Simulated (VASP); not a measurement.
# ScCo (Pm-3m) in VASP: single point with PBEsol

Aim: the single point of ScCo with PBEsol.

Program: VASP 6.6.1. These are calculated values, not measurements. Logs are shortened: lines on timing, memory, paths and dates and some standing lists are left out, and cuts for length are marked.

### Step 1. The cell of the first run

It takes space group Pm-3m (No. 221, cubic). Conventional cell: a = 3.208 Å, b = 3.208 Å, c = 3.208 Å, α = 90.00°, β = 90.00°, γ = 90.00°. Within 3.7 Å of Sc (site symmetry m-3m) lie 8 Co at 2.78 Å and 6 Sc at 3.21 Å. Within 3.7 Å of Co (site symmetry m-3m) lie 8 Sc at 2.78 Å and 6 Co at 3.21 Å.

### Step 2. Single point, PBEsol, collinear spin, antiferromagnetic start

INCAR reads:

```
  ALGO = Normal
  EDIFF = 1E-6
  ENCUT = 520
  GGA = PS
  ISIF = 2
  ISMEAR = -1
  ISPIN = 2
  LASPH = T
  LCHARG = F
  LMAXMIX = 4
  LORBIT = 11
  LREAL = F
  LWAVE = F
  MAGMOM = 0 0 0.3 -0.3
  NBANDS = 32
  NELM = 150
  PREC = Accurate
  SIGMA = 0.1
```

KPOINTS reads:

```
k-points
0
Gamma
  12 12 6
```

POSCAR reads:

```
ScCo
1.0
    3.2079000000      0.0000000000      0.0000000000
    0.0000000000      3.2079000000      0.0000000000
    0.0000000000      0.0000000000      6.4158000000
Sc Co
2 2
Direct
    0.5000000000      0.5000000000      0.2500000000
    0.5000000000      0.5000000000      0.7500000000
    0.0000000000      0.0000000000      0.0000000000
    0.0000000000      0.0000000000      0.5000000000
```

Potentials or basis: VASP PAW PBE potentials, release 64 (Sc_sv, Co).

Launch:

```console
> cat potpaw_PBE.64/Sc_sv/POTCAR potpaw_PBE.64/Co/POTCAR > POTCAR
> mpirun -np 1 vasp_std > vasp.out
```

OUTCAR:

```text
EDIFF = 1E-6
   ENCUT = 520
   GGA = PS
   ISIF = 2
   ISMEAR = -1
   ISPIN = 2
   LASPH = T
   LORBIT = 11
   LREAL = F
   NELM = 150
   PREC = Accurate

 ion  position               nearest neighbor table
   1  0.500  0.500  0.250-   3 2.78   4 2.78   3 2.78   4 2.78   3 2.78   4 2.78   3 2.78   4 2.78
                             2 3.21   2 3.21
   2  0.500  0.500  0.750-   3 2.78   4 2.78   3 2.78   4 2.78   3 2.78   4 2.78   3 2.78   4 2.78
                             1 3.21   1 3.21
   3  0.000  0.000  0.000-   1 2.78   2 2.78   1 2.78   2 2.78   1 2.78   2 2.78   1 2.78   2 2.78

   4  0.000  0.000  0.500-   1 2.78   2 2.78   1 2.78   2 2.78   1 2.78   2 2.78   1 2.78   2 2.78

  LATTYP: Found a simple tetragonal cell.
 ALAT       =     3.2079000000
 C/A-ratio  =     2.0000000000

  Lattice vectors:

 A1 = (   3.2079000000,   0.0000000000,   0.0000000000)
 A2 = (   0.0000000000,   3.2079000000,   0.0000000000)
 A3 = (   0.0000000000,   0.0000000000,   6.4158000000)

Analysis of symmetry for initial positions (statically):
=====================================================================
 Subroutine PRICEL returns following result:

  LATTYP: Found a simple cubic cell.
 ALAT       =     3.2079000000
[... 12 lines left out ...]
 Subroutine GETGRP returns: Found 16 space group operations
 (whereof 16 operations were pure point group operations)
 out of a pool of 16 trial point group operations.

The static configuration has the point symmetry D_4h.

Analysis of symmetry for dynamics (positions and initial velocities):
=====================================================================
 Subroutine PRICEL returns following result:

  LATTYP: Found a simple cubic cell.
 ALAT       =     3.2079000000
[... 12 lines left out ...]
 Subroutine GETGRP returns: Found 16 space group operations
 (whereof 16 operations were pure point group operations)
 out of a pool of 16 trial point group operations.

The dynamic configuration has the point symmetry D_4h.

Analysis of structural, dynamic, and magnetic symmetry:
=====================================================================
 Subroutine PRICEL returns following result:

  LATTYP: Found a simple cubic cell.
 ALAT       =     3.2079000000
[... 12 lines left out ...]
 Subroutine GETGRP returns: Found 16 space group operations
 (whereof 16 operations were pure point group operations)
 out of a pool of 16 trial point group operations.

The overall configuration has the point symmetry D_4h.

 Subroutine INISYM returns: Found 16 space group operations
 (whereof 16 operations are pure point group operations),
 and found     2 'primitive' translations

----------------------------------------------------------------------------------------

                                     Primitive cell

  volume of cell :      33.0113

  direct lattice vectors                    reciprocal lattice vectors
     3.207900000  0.000000000  0.000000000     0.311730416  0.000000000  0.000000000
     0.000000000  3.207900000  0.000000000     0.000000000  0.311730416  0.000000000
     0.000000000  0.000000000  3.207900000     0.000000000  0.000000000  0.311730416

  length of vectors
     3.207900000  3.207900000  3.207900000     0.311730416  0.311730416  0.311730416

  position of ions in fractional coordinates (direct lattice)
     0.500000000  0.500000000  0.500000000
     0.000000000  0.000000000  0.000000000

  ion indices of the primitive-cell ions
   primitive index   ion index
                 1           1
                 2           3

----------------------------------------------------------------------------------------

 KPOINTS: k-points

Automatic generation of k-mesh.
 Grid dimensions read from file:
 generate k-points for:   12   12    6

 Generating k-lattice:

  Cartesian coordinates                     Fractional coordinates (reciprocal lattice)
     0.025977535  0.000000000  0.000000000     0.083333333  0.000000000  0.000000000
     0.000000000  0.025977535  0.000000000     0.000000000  0.083333333  0.000000000
     0.000000000  0.000000000  0.025977535     0.000000000  0.000000000  0.166666667

  Length of vectors
     0.025977535  0.025977535  0.025977535

  Shift w.r.t. Gamma in fractional coordinates (k-lattice)
     0.000000000  0.000000000  0.000000000

 Subroutine IBZKPT returns following result:
 ===========================================

 Found    112 irreducible k-points:

 Following reciprocal coordinates:
            Coordinates               Weight
  0.000000  0.000000  0.000000      1.000000
  0.083333  0.000000  0.000000      4.000000
  0.166667  0.000000  0.000000      4.000000
  0.250000  0.000000  0.000000      4.000000
  0.333333  0.000000  0.000000      4.000000
  0.416667  0.000000  0.000000      4.000000
[... 16 lines left out ...]
  0.333333  0.333333  0.000000      4.000000
  0.416667  0.333333  0.000000      8.000000
 [... further k-points ...]
   k-points           NKPTS =    112   k-points in BZ     NKDIM =    112   number of bands    NBANDS=     32
   number of dos      NEDOS =    301   number of ions     NIONS =      4
   total plane-waves  NPLWV =  27648
   dimension x,y,z NGX =    24 NGY =   24 NGZ =   48
   dimension x,y,z NGXF=    48 NGYF=   48 NGZF=   96
   ions per type =               2   2
   NGX,Y,Z   is equivalent  to a cutoff of  12.44, 12.44, 12.44 a.u.
   NGXF,Y,Z  is equivalent  to a cutoff of  24.88, 24.88, 24.88 a.u.
 SYSTEM =  unknown system
   PREC   = accura    normal or accurate (medium, high low for compatibility)
   ISTART =      0    job   : 0-new  1-cont  2-samecut
   ICHARG =      2    charge: 1-file 2-atom 10-const
   ISPIN  =      2    spin polarized calculation?
   LNONCOLLINEAR =      F non collinear calculations
   LSORBIT =      F    spin-orbit coupling
   LASPH  =      T    aspherical Exc in radial PAW
   ENCUT  =  520.0 eV  38.22 Ry    6.18 a.u.   5.96  5.96 11.93*2*pi/ulx,y,z
   NELM   =    150;   NELMIN=  2; NELMDL= -5     # of ELM steps
   EDIFF  = 0.1E-05   stopping-criterion for ELM
   LREAL  =      F    real-space projection
   EDIFFG = 0.1E-04   stopping-criterion for IOM
   NSW    =      0    number of steps for IOM
   IBRION =     -1    ionic relax: 0-MD 1-quasi-New 2-CG
   NFREE  =      0    steps in history (QN), initial steepest desc. (CG)
   ISIF   =      2    stress and relaxation
   ISYM   =      2    0-nonsym 1-usesym 2-fastsym
   POTIM  = 0.5000    time-step for ionic-motion
   TEBEG  =    0.0;   TEEND  =   0.0 temperature during run
   PSTRESS=    0.0 pullay stress
   NELECT =      40.0000    total number of electrons
   NUPDOWN=      -1.0000    fix difference up-down
   EMIN   =  10.00;   EMAX   =-10.00  energy-range for DOS
   EFERMI =   0.00;   METHOD = LEGACY
   ISMEAR =    -1;   SIGMA  =   0.10  broadening in eV -4-tet -1-fermi 0-gaus
   EFERMI_NEDOS =   21; number of points for ismear=-14 and -15
   IALGO  =     38    algorithm
   IMIX   =      4    mixing-type and parameters
     AMIX     =   0.40;   BMIX     =  1.00
     AMIX_MAG =   1.60;   BMIX_MAG =  1.00
  volume/ion in A,a.u.               =      16.51       111.39
  Fermi-wavevector in a.u.,A,eV,Ry     =   1.385258  2.617758 26.108761  1.918940
  Thomas-Fermi vector in A             =   2.509685
   LORBIT       =     11    0 simple, 1 ext, 2 COOP (PROOUT), +10 PAW based schemes
   GGA     = PS    functional components
   LHFCALC =     F    Hartree Fock is set to
   AEXX    =    0.0000 exact exchange contribution
   IVDW    =     0    specifies the selected vdW correction
   LEPSILON=     F    determine dielectric tensor
   LRPA    =     F    only Hartree local field effects (RPA)
 spin polarized calculation
  energy-cutoff  :      520.00
  volume of cell :       66.02
 maximum number of plane-waves:      1824
 NGX is ok and might be reduce to    24
   NGX = 11   NGY = 11   NGZ = 23

 number of electron      40.0000008 magnetization      -0.0000000

 number of electron      40.0000008 magnetization       0.0000000

 Free energy of the ion-electron system (eV)
  ---------------------------------------------------
  ext. energy  EPLUGINS =         0.00000000
  ---------------------------------------------------
  free energy    TOTEN  =       -29.81350056 eV

  energy without entropy =      -29.72918133  energy(sigma->0) =      -29.77134095

 E-fermi :   5.7724     XC(G=0): -11.5383

 val. band max:        5.7440036279   @ k =   0.5000   0.4167   0.3333
 cond. band min:       5.7865955362   @ k =   0.5000   0.5000   0.1667
 fundamental gap:      0.0425919083
 Fermi energy:         5.7723569021

 spin component 1

 k-point     1 :       0.0000    0.0000    0.0000
  band No.  band energies     occupation
      1     -43.0070      1.00000
      2     -42.9798      1.00000
      3     -21.8856      1.00000
      4     -21.6072      1.00000
      5     -21.6072      1.00000
      6     -21.6072      1.00000
[... 829 lines left out ...]
     31      11.9104      0.00000
     32      11.9676      0.00000

 [... further k-points ...]

 spin component 2

 k-point     1 :       0.0000    0.0000    0.0000
  band No.  band energies     occupation
      1     -43.0070      1.00000
      2     -42.9798      1.00000
      3     -21.8856      1.00000
      4     -21.6072      1.00000
      5     -21.6072      1.00000
      6     -21.6072      1.00000
[... 829 lines left out ...]
     31      11.9104      0.00000
     32      11.9676      0.00000

 [... further k-points ...]
[... 5 lines left out ...]
  --------------------------------------------------------------------------------------
  -------------------------------------------------------------------------------------
  Total       -5.4971174     -5.4971174     -5.4972495      0.0000000     -0.0000000      0.0000000
  in kB     -133.3991730   -133.3991730   -133.4023771      0.0000000     -0.0000000      0.0000000
  external PRESSURE =    -133.4002410 kB  Pullay stress =       0.0000000 kB

 VOLUME and BASIS-vectors are now :
 -----------------------------------------------------------------------------
  energy-cutoff  :      520.00
  volume of cell :       66.02
      direct lattice vectors                 reciprocal lattice vectors
     3.207900000  0.000000000  0.000000000     0.311730416  0.000000000  0.000000000
     0.000000000  3.207900000  0.000000000     0.000000000  0.311730416  0.000000000
     0.000000000  0.000000000  6.415800000     0.000000000  0.000000000  0.155865208

 POSITION                                       TOTAL-FORCE (eV/Angst)
 -----------------------------------------------------------------------------------
      1.60395      1.60395      1.60395         0.000000     -0.000000      0.000000
      1.60395      1.60395      4.81185        -0.000000     -0.000000     -0.000000
      0.00000      0.00000      0.00000         0.000000      0.000000     -0.000000
      0.00000      0.00000      3.20790         0.000000      0.000000     -0.000000
 -----------------------------------------------------------------------------------
    total drift:                                0.000000     -0.000000     -0.000000

  FREE ENERGIE OF THE ION-ELECTRON SYSTEM (eV)
  ---------------------------------------------------
  free  energy   TOTEN  =       -29.8135005619 eV

  energy  without entropy=      -29.7291813319  energy(sigma->0) =      -29.77134095

 total charge

# of ion       s       p       d       tot
------------------------------------------
    1        2.269   6.164   1.043   9.476
    2        2.269   6.164   1.043   9.476
    3        0.463   0.296   7.342   8.101
    4        0.463   0.296   7.342   8.101
--------------------------------------------------
tot          5.465  12.921  16.770  35.155

 magnetization (x)

# of ion       s       p       d       tot
------------------------------------------
    1        0.000   0.000   0.000   0.000
    2        0.000   0.000   0.000   0.000
    3       -0.000   0.000  -0.003  -0.003
    4        0.000  -0.000   0.003   0.003
--------------------------------------------------
tot          0.000   0.000   0.000   0.000
```

It took 6.7 min on 1 thread of Intel Xeon Platinum 8488C (Sapphire Rapids), shared host; peak memory 0.44 GiB.

What came out:

* Free energy: -29.8135 eV
* Pressure: -13.3 GPa
* Band gap on the k mesh: zero (filled and empty bands overlap)
* Net moment: 0.00 μB per cell
* Valence electrons inside the program's atomic spheres: Sc 9.48; Co 8.10

Levels at points of the mesh, in eV from the Fermi level:
Spin up:
```csv
k point,band 17,band 18,band 19,band 20,band 21,band 22,band 23,band 24
"(0.00, 0.00, 0.00)",-0.68,-0.68,-0.68,-0.44,0.28,0.80,1.76,1.76
"(0.50, 0.00, 0.00)",-0.81,-0.44,-0.19,0.28,0.32,0.80,1.03,1.03
"(0.50, 0.50, 0.00)",-0.80,-0.80,-0.19,-0.16,-0.16,0.32,1.03,1.03
"(0.00, 0.00, 0.50)",-0.75,-0.75,-0.56,-0.56,1.36,1.36,1.56,1.56
"(0.50, 0.00, 0.50)",-0.96,-0.96,-0.45,-0.45,0.15,0.15,1.72,1.72
"(0.50, 0.50, 0.50)",-0.18,-0.17,-0.06,-0.06,-0.06,-0.06,0.28,0.29
```
Spin down:
```tsv
k point	band 18	band 19	band 20	band 21	band 22	band 23
(0.00, 0.00, 0.00)	-0.68	-0.68	-0.44	0.28	0.80	1.76
(0.50, 0.00, 0.00)	-0.44	-0.19	0.28	0.32	0.80	1.03
(0.50, 0.50, 0.00)	-0.80	-0.19	-0.16	-0.16	0.32	1.03
(0.00, 0.00, 0.50)	-0.75	-0.56	-0.56	1.36	1.36	1.56
(0.50, 0.00, 0.50)	-0.96	-0.45	-0.45	0.15	0.15	1.72
(0.50, 0.50, 0.50)	-0.17	-0.06	-0.06	-0.06	-0.06	0.28
```

Caveat: the cell stands under tension; the PAW data sets were made with another functional, which shifts forces and pressure a little.

The gap in the log of VASP goes by the Fermi energy; the results here count the filled bands.